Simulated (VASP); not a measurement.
# Ti2SnC (P6_3/mmc) in VASP: notebook

The runs below take Ti2SnC through relaxation of shape and atoms at fixed volume, with PBEsol.

Program: VASP 6.6.1. These are calculated values, not measurements. Logs are shortened: lines on timing, memory, paths and dates and some standing lists are left out, and cuts for length are marked.

### Step 1. The cell of the first run

The structure is hexagonal, space group P6_3/mmc (No. 194). The conventional cell has a = 3.108 Å, b = 3.108 Å, c = 13.491 Å, α = 90.00°, β = 90.00°, γ = 120.00°. Within 3.2 Å of Ti (site symmetry 3m) lie 3 C at 2.10 Å and 9 Ti at 2.83 to 3.11 Å and 3 Sn at 2.90 Å. Sn (site symmetry -6m2) has 6 Ti at 2.90 Å and 6 Sn at 3.11 Å and 6 C at 3.82 Å within 3.9 Å. C (site symmetry -3m) has 6 Ti at 2.10 Å within 2.8 Å.

### Step 2. Relaxation of shape and atoms at fixed volume, PBEsol (14.11 Å³/atom)

INCAR

```
PREC = Accurate
ENCUT = 600
EDIFF = 1E-6
ISMEAR = 0
SIGMA = 0.1
LREAL = F
LASPH = T
NELM = 60
ALGO = Normal
ISIF = 4
LWAVE = F
LCHARG = F
GGA = PS
IBRION = 2
NSW = 50
EDIFFG = -0.01
```

KPOINTS

```
regular mesh
0
Gamma
  12 12 4
```

POSCAR

```
Ti2SnC
1.0
    3.1078516447      0.0000000000      0.0000000000
   -1.5539258223      2.6914784755      0.0000000000
    0.0000000000      0.0000000000     13.4912290277
Ti Sn C
4 2 2
Direct
    0.3333333333      0.6666666667      0.0811081362
    0.3333333333      0.6666666667      0.4188918638
    0.6666666667      0.3333333333      0.5811081362
    0.6666666667      0.3333333333      0.9188918638
    0.3333333333      0.6666666667      0.7500000000
    0.6666666667      0.3333333333      0.2500000000
    0.0000000000      0.0000000000      0.0000000000
    0.0000000000      0.0000000000      0.5000000000
```

Potentials or basis: VASP PAW PBE potentials, release 64 (Ti_sv, Sn_d, C).

Run with:

```
> cat potpaw_PBE.64/Ti_sv/POTCAR potpaw_PBE.64/Sn_d/POTCAR potpaw_PBE.64/C/POTCAR > POTCAR
> mpirun -np 1 vasp_std > vasp.out
```

OUTCAR:

```text
PREC = Accurate
   ENCUT = 600
   EDIFF = 1E-6
   ISMEAR = 0
   LREAL = F
   LASPH = T
   NELM = 60
   ISIF = 4
   GGA = PS
   IBRION = 2
   NSW = 50
   EDIFFG = -0.01

 ion  position               nearest neighbor table
   1  0.333  0.667  0.081-   7 2.10   7 2.10   7 2.10   4 2.83   4 2.83   4 2.83   6 2.90   6 2.90
                             6 2.90
   2  0.333  0.667  0.419-   8 2.10   8 2.10   8 2.10   3 2.83   3 2.83   3 2.83   6 2.90   6 2.90
                             6 2.90
   3  0.667  0.333  0.581-   8 2.10   8 2.10   8 2.10   2 2.83   2 2.83   2 2.83   5 2.90   5 2.90
                             5 2.90
   4  0.667  0.333  0.919-   7 2.10   7 2.10   7 2.10   1 2.83   1 2.83   1 2.83   5 2.90   5 2.90
                             5 2.90
   5  0.333  0.667  0.750-   3 2.90   4 2.90   3 2.90   4 2.90   3 2.90   4 2.90
   6  0.667  0.333  0.250-   1 2.90   2 2.90   1 2.90   2 2.90   1 2.90   2 2.90
   7  0.000  0.000  0.000-   1 2.10   4 2.10   1 2.10   4 2.10   4 2.10   1 2.10
   8  0.000  0.000  0.500-   2 2.10   3 2.10   2 2.10   3 2.10   3 2.10   2 2.10

  LATTYP: Found a hexagonal cell.
 ALAT       =     3.1078516447
 C/A-ratio  =     4.3410144917

  Lattice vectors:

 A1 = (   3.1078516447,   0.0000000000,   0.0000000000)
 A2 = (  -1.5539258223,   2.6914784755,   0.0000000000)
 A3 = (   0.0000000000,   0.0000000000,  13.4912290277)

Analysis of symmetry for initial positions (statically):
=====================================================================
 Subroutine PRICEL returns:
 Original cell was already a primitive cell.

 Routine SETGRP: Setting up the symmetry group for a
 hexagonal supercell.

 Subroutine GETGRP returns: Found 24 space group operations
 (whereof 12 operations were pure point group operations)
 out of a pool of 24 trial point group operations.

The static configuration has the point symmetry D_3d.
 The point group associated with its full space group is D_6h.

Analysis of symmetry for dynamics (positions and initial velocities):
=====================================================================
 Subroutine PRICEL returns:
 Original cell was already a primitive cell.

 Routine SETGRP: Setting up the symmetry group for a
 hexagonal supercell.

 Subroutine GETGRP returns: Found 24 space group operations
 (whereof 12 operations were pure point group operations)
 out of a pool of 24 trial point group operations.

The dynamic configuration has the point symmetry D_3d.
 The point group associated with its full space group is D_6h.

 Subroutine INISYM returns: Found 24 space group operations
[... 119 lines left out ...]
   PSTRESS=    0.0 pullay stress
   NELECT =      84.0000    total number of electrons
   NUPDOWN=      -1.0000    fix difference up-down
   EMIN   =  10.00;   EMAX   =-10.00  energy-range for DOS
   EFERMI =   0.00;   METHOD = LEGACY
   ISMEAR =     0;   SIGMA  =   0.10  broadening in eV -4-tet -1-fermi 0-gaus
   EFERMI_NEDOS =   21; number of points for ismear=-14 and -15
   IALGO  =     38    algorithm
   IMIX   =      4    mixing-type and parameters
     AMIX     =   0.40;   BMIX     =  1.00
     AMIX_MAG =   1.60;   BMIX_MAG =  1.00
  volume/ion in A,a.u.               =      14.11        95.19
  Fermi-wavevector in a.u.,A,eV,Ry     =   1.483658  2.803706 29.949687  2.201240
  Thomas-Fermi vector in A             =   2.597292
   LORBIT       =      0    0 simple, 1 ext, 2 COOP (PROOUT), +10 PAW based schemes
   GGA     = PS    functional components
   LHFCALC =     F    Hartree Fock is set to
   AEXX    =    0.0000 exact exchange contribution
   IVDW    =     0    specifies the selected vdW correction
   LEPSILON=     F    determine dielectric tensor
   LRPA    =     F    only Hartree local field effects (RPA)
 conjugate gradient relaxation of ions
 non-spin polarized calculation
 Gauss-broadening in eV      SIGMA  =   0.10
  energy-cutoff  :      600.00
  volume of cell :      112.85
 maximum number of plane-waves:      3786
 NGX is ok and might be reduce to    28
   NGX = 13   NGY = 13   NGZ = 53

--------------------------------------- Ionic step        1  -------------------------------------------

 number of electron      84.0000021 magnetization

 Free energy of the ion-electron system (eV)
  ---------------------------------------------------
  ext. energy  EPLUGINS =         0.00000000
  ---------------------------------------------------
  free energy    TOTEN  =       -67.60066724 eV

  energy without entropy =      -67.58103914  energy(sigma->0) =      -67.59085319

------------------------ aborting loop because EDIFF is reached ----------------------------------------

  FORCE on cell =-STRESS in cart. coord.  units (eV):
  Direction    XX          YY          ZZ          XY          YZ          ZX
  --------------------------------------------------------------------------------------
  -------------------------------------------------------------------------------------
  Total        3.8238579      3.8238579      3.9202536      0.0000000      0.0000000      0.0000000
  in kB       54.2887227     54.2887227     55.6572873      0.0000000      0.0000000      0.0000000
  external PRESSURE =      54.7449109 kB  Pullay stress =       0.0000000 kB
[... 113 lines left out ...]
--------------------------------------- Ionic step        4  -------------------------------------------

 number of electron      84.0000012 magnetization

 Free energy of the ion-electron system (eV)
  ---------------------------------------------------
  ext. energy  EPLUGINS =         0.00000000
  ---------------------------------------------------
  free energy    TOTEN  =       -67.60784850 eV

  energy without entropy =      -67.58799433  energy(sigma->0) =      -67.59792142

 E-fermi :  10.4145     XC(G=0): -12.2823

 val. band max:       10.3710680029   @ k =   0.1667   0.1667   0.5000
 cond. band min:      10.4191804527   @ k =   0.1667   0.0833   0.2500
 fundamental gap:      0.0481124497
 Fermi energy:        10.4145172694

 k-point     1 :       0.0000    0.0000    0.0000
  band No.  band energies     occupation
      1     -46.2237      2.00000
      2     -46.2236      2.00000
      3     -46.1373      2.00000
      4     -46.1372      2.00000
      5     -22.8960      2.00000
      6     -22.8913      2.00000
[... 1261 lines left out ...]
     49      12.6133      0.00000
     50      12.7022      0.00000

 [... further k-points ...]

------------------------ aborting loop because EDIFF is reached ----------------------------------------

  FORCE on cell =-STRESS in cart. coord.  units (eV):
  Direction    XX          YY          ZZ          XY          YZ          ZX
  --------------------------------------------------------------------------------------
  -------------------------------------------------------------------------------------
  Total        3.4497784      3.4497784      3.4265565      0.0000000     -0.0000000      0.0000000
  in kB       48.9777777     48.9777777     48.6480880      0.0000000     -0.0000000      0.0000000
  external PRESSURE =      48.8678811 kB  Pullay stress =       0.0000000 kB
[... 23 lines left out ...]
  FREE ENERGIE OF THE ION-ELECTRON SYSTEM (eV)
  ---------------------------------------------------
  free  energy   TOTEN  =       -67.6078484965 eV

  energy  without entropy=      -67.5879943347  energy(sigma->0) =      -67.59792142

 reached required accuracy - stopping structural energy minimisation
```

CONTCAR:

```text
Ti2SnC
   1.00000000000000
     3.1085355933693375    0.0000000000024276    0.0000000000000000
    -1.5542677966325555    2.6920707924210263   -0.0000000000000000
    -0.0000000000000000    0.0000000000000000   13.4852929251508709
  Ti              Sn              C
     4     2     2
Direct
     0.3333333332999970    0.6666666667000030    0.0820339077136153
     0.3333333332999970    0.6666666667000030    0.4179660922863846
     0.6666666667000030    0.3333333332999970    0.5820339077136154
     0.6666666667000030    0.3333333332999970    0.9179660922863846
     0.3333333332999970    0.6666666667000030    0.7500000000000000
     0.6666666667000030    0.3333333332999970    0.2500000000000000
     0.0000000000000000    0.0000000000000000    0.0000000000000000
     0.0000000000000000    0.0000000000000000    0.5000000000000000

  0.00000000E+00  0.00000000E+00  0.00000000E+00
  0.00000000E+00  0.00000000E+00  0.00000000E+00
  0.00000000E+00  0.00000000E+00  0.00000000E+00
  0.00000000E+00  0.00000000E+00  0.00000000E+00
  0.00000000E+00  0.00000000E+00  0.00000000E+00
  0.00000000E+00  0.00000000E+00  0.00000000E+00
  0.00000000E+00  0.00000000E+00  0.00000000E+00
  0.00000000E+00  0.00000000E+00  0.00000000E+00
```

Wall time 11 min (1 thread of Intel Xeon 6975P-C (Granite Rapids), shared host); peak memory 0.52 GiB.

Results:

* Free energy: -67.6078 eV
* Energy gained by relaxing: 0.9 meV/atom
* Ionic steps: 4
* Pressure after relaxing: 4.9 GPa
* Band gap on the k mesh: zero (bands 42 and 43 overlap by 1.19 eV)

The path:
```csv
step,energy change (eV),largest force (eV/Å),pressure (GPa),volume (Å³)
1,0.0000,0.2887,5.47,112.85
2,-0.0070,0.0370,4.79,112.85
3,-0.0071,0.0016,4.88,112.85
4,-0.0072,0.0009,4.89,112.85
```

Final structure:
```xyz
8
Lattice="3.1085 0.0000 0.0000 -1.5543 2.6921 0.0000 0.0000 0.0000 13.4853" Properties=species:S:1:pos:R:3 pbc="T T T"
Ti    0.0000    1.7947    1.1063
Ti    0.0000    1.7947    5.6364
Ti    1.5543    0.8974    7.8489
Ti    1.5543    0.8974   12.3790
Sn    0.0000    1.7947   10.1140
Sn    1.5543    0.8974    3.3713
C     0.0000    0.0000    0.0000
C     0.0000    0.0000    6.7426
```

Levels at points of the mesh, in eV from the Fermi level:
| k point | band 40 | band 41 | band 42 | band 43 | band 44 | band 45 |
| --- | --- | --- | --- | --- | --- | --- |
| (0.00, 0.00, 0.00) | 0.37 | 0.37 | 0.38 | 0.38 | 0.47 | 1.29 |
| (0.50, 0.00, 0.00) | -2.08 | -1.68 | -1.67 | 1.19 | 1.28 | 1.64 |
| (0.00, 0.00, 0.50) | 0.38 | 0.38 | 0.38 | 0.38 | 0.38 | 1.36 |
| (0.50, 0.00, 0.50) | -2.12 | -1.67 | -1.67 | 1.43 | 1.43 | 1.53 |

Caveat: the PAW data sets were made with another functional, which shifts forces and pressure a little; spin-orbit coupling is left out, which moves the levels of the heavy elements.

### Step 3. Relaxation of shape and atoms at fixed volume, PBEsol (15.42 Å³/atom)

This run uses another cell than the first one, of 15.42 Å³/atom.

INCAR

```
  ALGO = Normal
  EDIFF = 1E-7
  EDIFFG = -0.01
  ENCUT = 600
  GGA = PS
  GGA_COMPAT = F
  IBRION = 2
  ISIF = 4
  ISMEAR = 0
  LASPH = T
  LCHARG = F
  LREAL = F
  LWAVE = F
  NELM = 120
  NELMIN = 4
  NSW = 50
  PREC = Accurate
  SIGMA = 0.1
```

KPOINTS

```
k-points
0
Gamma
  12 12 4
```

POSCAR

```
Ti2SnC
1.0
    3.1998144185      0.0000000000      0.0000000000
   -1.5999072093      2.7711205738      0.0000000000
    0.0000000000      0.0000000000     13.9077418835
Ti Sn C
4 2 2
Direct
    0.3333333333      0.6666666667      0.0801960075
    0.3333333333      0.6666666667      0.4198039925
    0.6666666667      0.3333333333      0.5801960075
    0.6666666667      0.3333333333      0.9198039925
    0.3333333333      0.6666666667      0.7500000000
    0.6666666667      0.3333333333      0.2500000000
    0.0000000000      0.0000000000      0.0000000000
    0.0000000000      0.0000000000      0.5000000000
```

Potentials or basis: VASP PAW PBE potentials, release 64 (Ti_sv, Sn_d, C).

Run with:

```
> cat potpaw_PBE.64/Ti_sv/POTCAR potpaw_PBE.64/Sn_d/POTCAR potpaw_PBE.64/C/POTCAR > POTCAR
> mpirun -np 1 vasp_std > vasp.out
```

It took 17 min on 1 thread of Intel Xeon 6975P-C (Granite Rapids), shared host; peak memory 0.55 GiB.

It converged, with:

```
Free energy               : -67.4954 eV
Energy gained by relaxing : 0.7 meV/atom
Ionic steps               : 4
Pressure after relaxing   : -7.4 GPa
Band gap on the k mesh    : zero (bands 42 and 43 overlap by 1.11 eV)
```

The path:
```tsv
step	energy change (eV)	largest force (eV/Å)	pressure (GPa)	volume (Å³)
1	0.0000	0.2241	-8.00	123.32
2	-0.0054	0.0268	-7.51	123.32
3	-0.0055	0.0018	-7.46	123.32
4	-0.0057	0.0001	-7.44	123.32
```

Final structure:
```
Ti Sn C
1.0
     3.19844    0.00000    0.00000
    -1.59922    2.76993    0.00000
     0.00000    0.00000   13.91967
Ti Sn C
4 2 2
Direct
  0.33333 0.66667 0.07929
  0.33333 0.66667 0.42071
  0.66667 0.33333 0.57929
  0.66667 0.33333 0.92071
  0.33333 0.66667 0.75000
  0.66667 0.33333 0.25000
  0.00000 0.00000 0.00000
  0.00000 0.00000 0.50000
```

Levels at points of the mesh, in eV from the Fermi level:
| k point | band 38 | band 39 | band 40 | band 41 | band 42 | band 43 | band 44 | band 45 | band 46 | band 47 |
| --- | --- | --- | --- | --- | --- | --- | --- | --- | --- | --- |
| (0.00, 0.00, 0.00) | -2.57 | 0.25 | 0.25 | 0.26 | 0.26 | 0.43 | 0.57 | 1.19 | 1.19 | 1.30 |
| (0.50, 0.00, 0.00) | -2.77 | -2.03 | -1.91 | -1.56 | -1.53 | 1.00 | 1.25 | 1.38 | 1.81 | 1.85 |
| (0.00, 0.00, 0.50) | -2.87 | 0.26 | 0.26 | 0.26 | 0.26 | 0.51 | 0.51 | 1.24 | 1.24 | 1.24 |
| (0.50, 0.00, 0.50) | -2.80 | -1.97 | -1.97 | -1.54 | -1.54 | 1.19 | 1.19 | 1.44 | 1.44 | 1.98 |

Caveat: the PAW data sets were made with another functional, which shifts forces and pressure a little; spin-orbit coupling is left out, which moves the levels of the heavy elements.

### Step 4. Relaxation of shape and atoms at fixed volume, PBEsol (13.23 Å³/atom)

This run uses another cell than the first one, of 13.23 Å³/atom.

INCAR

```
PREC = Accurate ; ENCUT = 600
EDIFF = 1E-7 ; ISMEAR = 0
SIGMA = 0.1 ; LREAL = F
LASPH = T ; NELM = 120
ALGO = Normal ; ISIF = 4
LWAVE = F ; LCHARG = F
GGA = PS ; IBRION = 2
NSW = 50 ; EDIFFG = -0.01
GGA_COMPAT = F ; NELMIN = 4
```

KPOINTS

```
Automatic mesh
0
Gamma
  12 12 4
```

POSCAR

```
Ti2SnC
1.0
    3.0433069283      0.0000000000      0.0000000000
   -1.5216534641      2.6355811114      0.0000000000
    0.0000000000      0.0000000000     13.1992793872
Ti Sn C
4 2 2
Direct
    0.3333333333      0.6666666667      0.0828082761
    0.3333333333      0.6666666667      0.4171917239
    0.6666666667      0.3333333333      0.5828082761
    0.6666666667      0.3333333333      0.9171917239
    0.3333333333      0.6666666667      0.7500000000
    0.6666666667      0.3333333333      0.2500000000
    0.0000000000      0.0000000000      0.0000000000
    0.0000000000      0.0000000000      0.5000000000
```

Run with:

```
> cat potpaw_PBE.64/Ti_sv/POTCAR potpaw_PBE.64/Sn_d/POTCAR potpaw_PBE.64/C/POTCAR > POTCAR
> mpirun -np 1 vasp_std > vasp.out
```

Run time: 15 min. Hardware: 1 thread of Intel Xeon Platinum 8375C at 2.90GHz (Ice Lake), shared host; peak memory 0.45 GiB.

The run converged. Its results:

| Item | Value |
| --- | --- |
| Free energy | -67.1337 eV |
| Energy gained by relaxing | 0.8 meV/atom |
| Ionic steps | 3 |
| Pressure after relaxing | 17.4 GPa |
| Band gap on the k mesh | zero (bands 42 and 43 overlap by 1.25 eV) |

The path:
| step | energy change (eV) | largest force (eV/Å) | pressure (GPa) | volume (Å³) |
| --- | --- | --- | --- | --- |
| 1 | 0.0000 | 0.2969 | 17.94 | 105.87 |
| 2 | -0.0060 | 0.0886 | 17.19 | 105.87 |
| 3 | -0.0066 | 0.0001 | 17.36 | 105.87 |

Final structure:
```
CELL_PARAMETERS angstrom
3.04221 0.00000 0.00000
-1.52111 2.63464 0.00000
0.00000 0.00000 13.20876
ATOMIC_POSITIONS crystal
Ti 0.33333 0.66667 0.08364
Ti 0.33333 0.66667 0.41636
Ti 0.66667 0.33333 0.58364
Ti 0.66667 0.33333 0.91636
Sn 0.33333 0.66667 0.75000
Sn 0.66667 0.33333 0.25000
C 0.00000 0.00000 0.00000
C 0.00000 0.00000 0.50000
```

Levels at points of the mesh, in eV from the Fermi level:
```tsv
k point	band 38	band 39	band 40	band 41	band 42	band 43	band 44	band 45	band 46	band 47
(0.00, 0.00, 0.00)	-2.67	0.16	0.40	0.46	0.46	0.48	0.48	1.38	1.38	1.56
(0.50, 0.00, 0.00)	-2.84	-2.21	-2.17	-1.80	-1.78	1.32	1.35	1.85	2.21	2.28
(0.00, 0.00, 0.50)	-2.90	0.29	0.29	0.47	0.47	0.47	0.47	1.47	1.47	1.47
(0.50, 0.00, 0.50)	-2.87	-2.19	-2.19	-1.79	-1.79	1.61	1.61	1.61	1.61	2.58
```

Caveat: the PAW data sets were made with another functional, which shifts forces and pressure a little; spin-orbit coupling is left out, which moves the levels of the heavy elements.

### Step 5. Summary

| cell | gap on the mesh (eV) | pressure (GPa) |
| --- | --- | --- |
| relaxed from a = 3.108, b = 3.108, c = 13.491 Å, angles 90.0, 90.0, 120.0°, 8 atoms, atomic positions A | none | 4.9 |
| relaxed from a = 3.200, b = 3.200, c = 13.908 Å, angles 90.0, 90.0, 120.0°, 8 atoms, atomic positions B | none | -7.4 |
| relaxed from a = 3.043, b = 3.043, c = 13.199 Å, angles 90.0, 90.0, 120.0°, 8 atoms, atomic positions C | none | 17.4 |

Alike in all rows: task relaxation of shape and atoms at fixed volume; level PBEsol; potentials or basis VASP PAW PBE potentials, release 64 (Ti_sv, Sn_d, C); no spin polarisation; k mesh 12 × 12 × 4; cutoff (eV) 600; smearing gaussian 0.1 eV.

Caveats: the PAW data sets were made with another functional, which shifts forces and pressure a little; spin-orbit coupling is left out, which moves the levels of the heavy elements.

Absolute energies hang on the potentials; compare differences alone.

The gap in the log of VASP goes by the Fermi energy; the results here count the filled bands.